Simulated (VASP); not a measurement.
## SnAs: relaxation of cell and atoms with PBEsol

SnAs:

```
CELL_PARAMETERS angstrom
0.00000 2.85649 2.85649
2.85649 0.00000 2.85649
2.85649 2.85649 0.00000
ATOMIC_POSITIONS crystal
Sn 0.00000 0.00000 0.00000
As 0.50000 0.50000 0.50000
```

- Program: VASP 6.6.1
- Task: relaxation of cell and atoms
- Functional: PBEsol
- Potentials or basis: VASP PAW PBE potentials, release 64 (Sn_d, As)
- Cutoff: 600 eV
- k mesh: 12 × 12 × 12
- Occupations: fermi-dirac, width 0.15 eV
- Spin: no spin polarisation
- Dipole correction: no
- Further INCAR settings: ALGO = Normal; EDIFF = 1e-06; IBRION = 2; EDIFFG = -0.001; NSW = 80; ISIF = 3

| Item | Value |
| --- | --- |
| Relaxed volume | 23.38 Å³/atom |
| Relaxed cell | a = 4.044 Å, b = 4.044 Å, c = 4.044 Å, α = 60.00°, β = 60.00°, γ = 60.00° |
| Space group after relaxing (to 0.05 Å) | Fm-3m (No. 225) |
| Energy gained by relaxing | 0.1 meV/atom |
| Ionic steps | 8 |
| Pressure after relaxing | 0.0 GPa |

The path:
```tsv
step	energy change (eV)	largest force (eV/Å)	pressure (GPa)	volume (Å³)
1	0.0000	0.0000	0.21	46.62
2	-0.0001	0.0000	-0.08	46.82
3	-0.0001	0.0000	0.04	46.76
4	-0.0001	0.0000	-0.04	46.78
5	-0.0001	0.0000	-0.01	46.77
6	-0.0001	0.0000	-0.04	46.77
7	-0.0001	0.0000	0.07	46.73
8	-0.0001	0.0000	-0.01	46.75
```

Final structure:
```yaml
crystal:
  lattice:
    - [0.00000, 2.85934, 2.85934]
    - [2.85934, 0.00000, 2.85934]
    - [2.85934, 2.85934, 0.00000]
  atoms:
    - { symbol: Sn, position: [0.00000, 0.00000, 0.00000] }
    - { symbol: As, position: [0.50000, 0.50000, 0.50000] }
```

Levels at points of the mesh, in eV from the Fermi level:
```
           k point  band 7  band 8  band 9  band 10  band 11  band 12  band 13
(0.00, 0.00, 0.00)   -2.66   -1.09   -1.09    -1.09     5.48     5.48     5.48
(0.50, 0.00, 0.00)   -8.52   -0.61   -0.61     0.84     1.35     1.35     2.39
(0.50, 0.50, 0.00)   -5.86   -5.55   -3.31    -3.31     2.67     7.55     7.55
```

Run time: 79 s on 1 thread of Intel(R) Xeon(R) Platinum 8375C CPU @ 2.90GHz (Ice Lake) (shared host), peak memory 0.23 GiB.

Caveat: the PAW data sets were made with another functional, which shifts forces and pressure a little; spin-orbit coupling is left out, which moves the levels of the heavy elements.
